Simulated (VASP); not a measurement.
# K2PbS2O8 (R-3m) in VASP: electric field gradients with PBE

Aim: the electric field gradients of K2PbS2O8 with PBE.

Everything below comes from runs of VASP 6.6.1. Logs are shortened: lines on timing, memory, paths and dates and some standing lists are left out, and cuts for length are marked.

## (1) The structure

Symmetry: R-3m, No. 166, trigonal system. The conventional cell has a = 5.593 Å, b = 5.593 Å, c = 21.251 Å, α = 90.00°, β = 90.00°, γ = 120.00°. K (site symmetry 3m) is surrounded by 10 O at 2.71 to 2.99 Å. Pb (site symmetry -3m) has 6 O at 2.67 Å as nearest neighbours. Around S (site symmetry 3m) lie 4 O at 1.48 to 1.50 Å. Around O (site symmetry m) lie 1 S at 1.50 Å. Around O (site symmetry 3m) lie 1 S at 1.48 Å.

The cell comes from a database or a generator and needn't be the stable form of this composition.

## (2) Electric field gradients, PBE

Input file INCAR:

```
SYSTEM = K2PbS2O8
PREC = Accurate
ENCUT = 520
EDIFF = 1E-8
ISMEAR = -1
SIGMA = 0.02
LREAL = .False.
LASPH = .True.
NELM = 100
ALGO = Fast
ISIF = 2
LWAVE = .False.
LCHARG = .False.
GGA = PE
LEFG = .True.
NBANDS = 58
```

Input file KPOINTS:

```
regular mesh
0
Gamma
  5 5 5
  0 0 0
```

Input file POSCAR:

```
K2PbS2O8
1.0
    2.7967158925      1.6146846734      7.0837888294
   -2.7967158925      1.6146846734      7.0837888294
    0.0000000000     -3.2293693468      7.0837888294
K Pb S O
2 1 2 8
Direct
    0.7962750000      0.7962750000      0.7962750000
    0.2037250000      0.2037250000      0.2037250000
    0.0000000000      0.0000000000      0.0000000000
    0.5990590000      0.5990590000      0.5990590000
    0.4009410000      0.4009410000      0.4009410000
    0.7207110000      0.7207110000      0.2831940000
    0.2831940000      0.7207110000      0.7207110000
    0.7207110000      0.2831940000      0.7207110000
    0.2792890000      0.7168060000      0.2792890000
    0.2792890000      0.2792890000      0.7168060000
    0.3312610000      0.3312610000      0.3312610000
    0.6687390000      0.6687390000      0.6687390000
    0.7168060000      0.2792890000      0.2792890000
```

Potentials or basis: VASP PAW PBE potentials, release 64 (K_sv, Pb_d, S, O).

The run is started by

```sh
$ cat potpaw_PBE.64/K_sv/POTCAR potpaw_PBE.64/Pb_d/POTCAR potpaw_PBE.64/S/POTCAR potpaw_PBE.64/O/POTCAR > POTCAR
$ mpirun -np 1 vasp_std > vasp.out
```

OUTCAR:

```text
SYSTEM = K2PbS2O8
   PREC = Accurate
   ENCUT = 520
   EDIFF = 1E-8
   ISMEAR = -1
   LREAL = .False.
   LASPH = .True.
   NELM = 100
   ISIF = 2
   GGA = PE

 ion  position               nearest neighbor table
   1  0.796  0.796  0.796-  12 2.71   2 3.59   2 3.59   2 3.59
   2  0.204  0.204  0.204-  11 2.71   1 3.59   1 3.59   1 3.59
   3  0.000  0.000  0.000-   7 2.67   8 2.67   9 2.67  13 2.67  10 2.67   6 2.67
   4  0.599  0.599  0.599-  12 1.48   8 1.50   7 1.50   6 1.50
   5  0.401  0.401  0.401-  11 1.48   9 1.50  13 1.50  10 1.50
   6  0.721  0.721  0.283-   4 1.50   3 2.67
   7  0.283  0.721  0.721-   4 1.50   3 2.67
   8  0.721  0.283  0.721-   4 1.50   3 2.67
   9  0.279  0.717  0.279-   5 1.50   3 2.67
  10  0.279  0.279  0.717-   5 1.50   3 2.67
  11  0.331  0.331  0.331-   5 1.48   2 2.71
  12  0.669  0.669  0.669-   4 1.48   1 2.71
  13  0.717  0.279  0.279-   5 1.50   3 2.67

  LATTYP: Found a trigonal (rhomboedric) cell.
 ALAT       =     7.7851711964
 COS(alpha) =     0.7418985990

  Lattice vectors:

 A1 = (   2.7967158925,   1.6146846734,   7.0837888294)
 A2 = (  -2.7967158925,   1.6146846734,   7.0837888294)
 A3 = (   0.0000000000,  -3.2293693468,   7.0837888294)

Analysis of symmetry for initial positions (statically):
=====================================================================
 Subroutine PRICEL returns:
 Original cell was already a primitive cell.

 Routine SETGRP: Setting up the symmetry group for a
 trigonal (rhombohedral) supercell.

 Subroutine GETGRP returns: Found 12 space group operations
 (whereof 12 operations were pure point group operations)
 out of a pool of 12 trial point group operations.

The static configuration has the point symmetry D_3d.

Analysis of symmetry for dynamics (positions and initial velocities):
=====================================================================
 Subroutine PRICEL returns:
 Original cell was already a primitive cell.

 Routine SETGRP: Setting up the symmetry group for a
 trigonal (rhombohedral) supercell.

 Subroutine GETGRP returns: Found 12 space group operations
 (whereof 12 operations were pure point group operations)
 out of a pool of 12 trial point group operations.

The dynamic configuration has the point symmetry D_3d.

 Subroutine INISYM returns: Found 12 space group operations
 (whereof 12 operations are pure point group operations),
 and found     1 'primitive' translations

[... 1345 lines left out ...]
 POSITION                                       TOTAL-FORCE (eV/Angst)
 -----------------------------------------------------------------------------------
      0.00000      0.00000     16.92193         0.000000      0.000000      0.019398
      0.00000      0.00000      4.32943         0.000000      0.000000     -0.019398
      0.00000      0.00000      0.00000         0.000000      0.000000     -0.000000
      0.00000      0.00000     12.73082         0.000000      0.000000     -0.065259
      0.00000      0.00000      8.52054         0.000000     -0.000000      0.065259
      0.00000      1.41290     12.21682         0.000000     -0.002034      0.011645
     -1.22361     -0.70645     12.21682         0.001762      0.001017      0.011645
      1.22361     -0.70645     12.21682        -0.001762      0.001017      0.011645
     -1.22361      0.70645      9.03455         0.001762     -0.001017     -0.011645
      0.00000     -1.41290      9.03455         0.000000      0.002034     -0.011645
      0.00000      0.00000      7.03975         0.000000     -0.000000     -0.034123
      0.00000      0.00000     14.21162         0.000000      0.000000      0.034123
      1.22361      0.70645      9.03455        -0.001762     -0.001017     -0.011645
 -----------------------------------------------------------------------------------
    total drift:                                0.000000     -0.000000      0.000000

  FREE ENERGIE OF THE ION-ELECTRON SYSTEM (eV)
  ---------------------------------------------------
  free  energy   TOTEN  =       -75.6159603297 eV

  energy  without entropy=      -75.6159603297  energy(sigma->0) =      -75.61596033

 Electric field gradients (V/A^2)
---------------------------------------------------------------------
 ion       V_xx      V_yy      V_zz      V_xy      V_xz      V_yz
---------------------------------------------------------------------
   1       1.157     1.157    -2.313     0.000     0.000     0.000
   2       1.157     1.157    -2.313     0.000     0.000     0.000
   3      61.851    61.851  -123.702     0.000    -0.000    -0.000
   4       4.567     4.567    -9.133     0.000    -0.000     0.000
   5       4.567     4.567    -9.133    -0.000     0.000     0.000
   6     -74.224   117.719   -43.494    -0.000    -0.000   -54.361
   7      69.733   -26.239   -43.494    83.114    47.078    27.180
   8      69.733   -26.239   -43.494   -83.114   -47.078    27.180
   9      69.733   -26.239   -43.494   -83.114   -47.078    27.180
  10     -74.224   117.719   -43.494    -0.000     0.000   -54.361
  11     -65.372   -65.372   130.744     0.000    -0.000     0.000
  12     -65.372   -65.372   130.744    -0.000     0.000     0.000
  13      69.733   -26.239   -43.494    83.114    47.078    27.180
---------------------------------------------------------------------

 Electric field gradients after diagonalization (V/A^2)
 (convention: |V_zz| > |V_xx| > |V_yy|)
----------------------------------------------------------------------
 ion       V_xx      V_yy      V_zz     asymmetry (V_yy - V_xx)/ V_zz
----------------------------------------------------------------------
   1       1.157     1.157    -2.313       0.000
   2       1.157     1.157    -2.313       0.000
   3      61.851    61.851  -123.702       0.000
   4       4.567     4.567    -9.133       0.000
   5       4.567     4.567    -9.133       0.000
   6     -74.224   -60.112   134.336       0.105
   7     -74.224   -60.112   134.336       0.105
   8     -74.224   -60.112   134.336       0.105
   9     -74.224   -60.112   134.336       0.105
  10     -74.224   -60.112   134.336       0.105
  11     -65.372   -65.372   130.744       0.000
  12     -65.372   -65.372   130.744       0.000
  13     -74.224   -60.112   134.336       0.105
----------------------------------------------------------------------

           NMR quadrupolar parameters

 Cq : quadrupolar parameter    Cq=e*Q*V_zz/h
 eta: asymmetry parameters     (V_yy - V_xx)/ V_zz
 Q  : nuclear electric quadrupole moment in mb (millibarn)
----------------------------------------------------------------------
 ion       Cq(MHz)       eta       Q (mb)
----------------------------------------------------------------------
   1      -0.006       0.000       1.000
   2      -0.006       0.000       1.000
   3      -0.299       0.000       1.000
   4      -0.022       0.000       1.000
   5      -0.022       0.000       1.000
   6       0.325       0.105       1.000
   7       0.325       0.105       1.000
   8       0.325       0.105       1.000
   9       0.325       0.105       1.000
  10       0.325       0.105       1.000
  11       0.316       0.000       1.000
  12       0.316       0.000       1.000
  13       0.325       0.105       1.000
----------------------------------------------------------------------
```

OSZICAR:

```text
N       E                     dE             d eps       ncg     rms          rms(c)
DAV:   1     0.978141490484E+03    0.97814E+03   -0.46139E+04  2204   0.160E+03
DAV:   2     0.305327463456E+02   -0.94761E+03   -0.90035E+03  2612   0.441E+02
DAV:   3    -0.812143546613E+02   -0.11175E+03   -0.11051E+03  2738   0.167E+02
[... 13 lines left out ...]
RMM:  65    -0.756159602858E+02   -0.12345E-07   -0.13429E-07  1276   0.670E-04    0.518E-05
RMM:  66    -0.756159603007E+02   -0.14955E-07   -0.14115E-07  1411   0.679E-04    0.151E-05
RMM:  67    -0.756159603107E+02   -0.10034E-07   -0.11315E-07  1293   0.628E-04    0.152E-05
RMM:  68    -0.756159603218E+02   -0.11036E-07   -0.12572E-07  1285   0.630E-04    0.131E-05
RMM:  69    -0.756159603297E+02   -0.79453E-08   -0.93154E-08  1216   0.580E-04
   1 F= -.75615960E+02 E0= -.75615960E+02  d E =-.194917E-12
```

stdout:

```text
POSCAR found type information on POSCAR K PbS O
 POSCAR found :  4 types and      13 ions
 scaLAPACK will be used
[... 53 lines left out ...]
 num prob  num prob  num prob  num prob  num prob  num prob  num prob  num prob  num prob  num prob  num prob  num prob  num prob  num prob  num prob  num prob  num prob  num prob  num prob  num prob  num prob  num prob  num prob  num prob  num prob  num prob  num prob WARNING in EDDRMM: call to ZHEGV failed, returncode =   8  4     22
 num prob  num prob  num prob  num prob  num prob  num prob WARNING in EDDRMM: call to ZHEGV failed, returncode =   6  3     27
 num prob  num prob  num prob  num prob WARNING in EDDRMM: call to ZHEGV failed, returncode =   6  3     42
 num prob  num prob  num prob  num prob  num prob  num prob  num prob  num prob  num prob  num prob  num prob  num prob  num prob  num prob  num prob  num prob RMM:  36    -0.756159586535E+02   -0.20188E-06
```

It took 44 min on 1 thread of Intel Xeon Platinum 8488C (Sapphire Rapids), shared host; peak memory 0.63 GiB.

Results:

```
Free energy            : -75.6160 eV
Pressure               : 0.1 GPa
Largest force          : 0.065 eV/Å
Band gap on the k mesh : 4.50 eV, indirect (least direct gap 4.68 eV)
```

Forces in eV/Å, atoms in the order of the input:
```
K    0.000  0.000  0.019
K    0.000  0.000 -0.019
Pb   0.000  0.000  0.000
S    0.000  0.000 -0.065
S    0.000  0.000  0.065
O    0.000 -0.002  0.012
O    0.002  0.001  0.012
O   -0.002  0.001  0.012
O    0.002 -0.001 -0.012
O    0.000  0.002 -0.012
O    0.000  0.000 -0.034
O    0.000  0.000  0.034
O   -0.002 -0.001 -0.012
```

Stress tensor (GPa, compression positive):
```
0.07 0.00 0.00
0.00 0.07 0.00
0.00 0.00 0.15
```

Electric field gradients, principal values (V/Å²):
| atom | Vxx | Vyy | Vzz |
| --- | --- | --- | --- |
| 1 K | 1.157 | 1.157 | -2.313 |
| 2 K | 1.157 | 1.157 | -2.313 |
| 3 Pb | 61.851 | 61.851 | -123.702 |
| 4 S | 4.567 | 4.567 | -9.133 |
| 5 S | 4.567 | 4.567 | -9.133 |
| 6 O | -60.112 | -74.224 | 134.336 |
| 7 O | -60.112 | -74.224 | 134.336 |
| 8 O | -60.112 | -74.224 | 134.336 |
| 9 O | -60.112 | -74.224 | 134.336 |
| 10 O | -60.112 | -74.224 | 134.336 |
| 11 O | -65.372 | -65.372 | 130.744 |
| 12 O | -65.372 | -65.372 | 130.744 |
| 13 O | -60.112 | -74.224 | 134.336 |

Caveat: spin-orbit coupling is left out, which as a rule narrows the gap of such compounds by several tenths of an eV; an odd mesh through Γ misses points on the zone boundary, where band edges often lie.
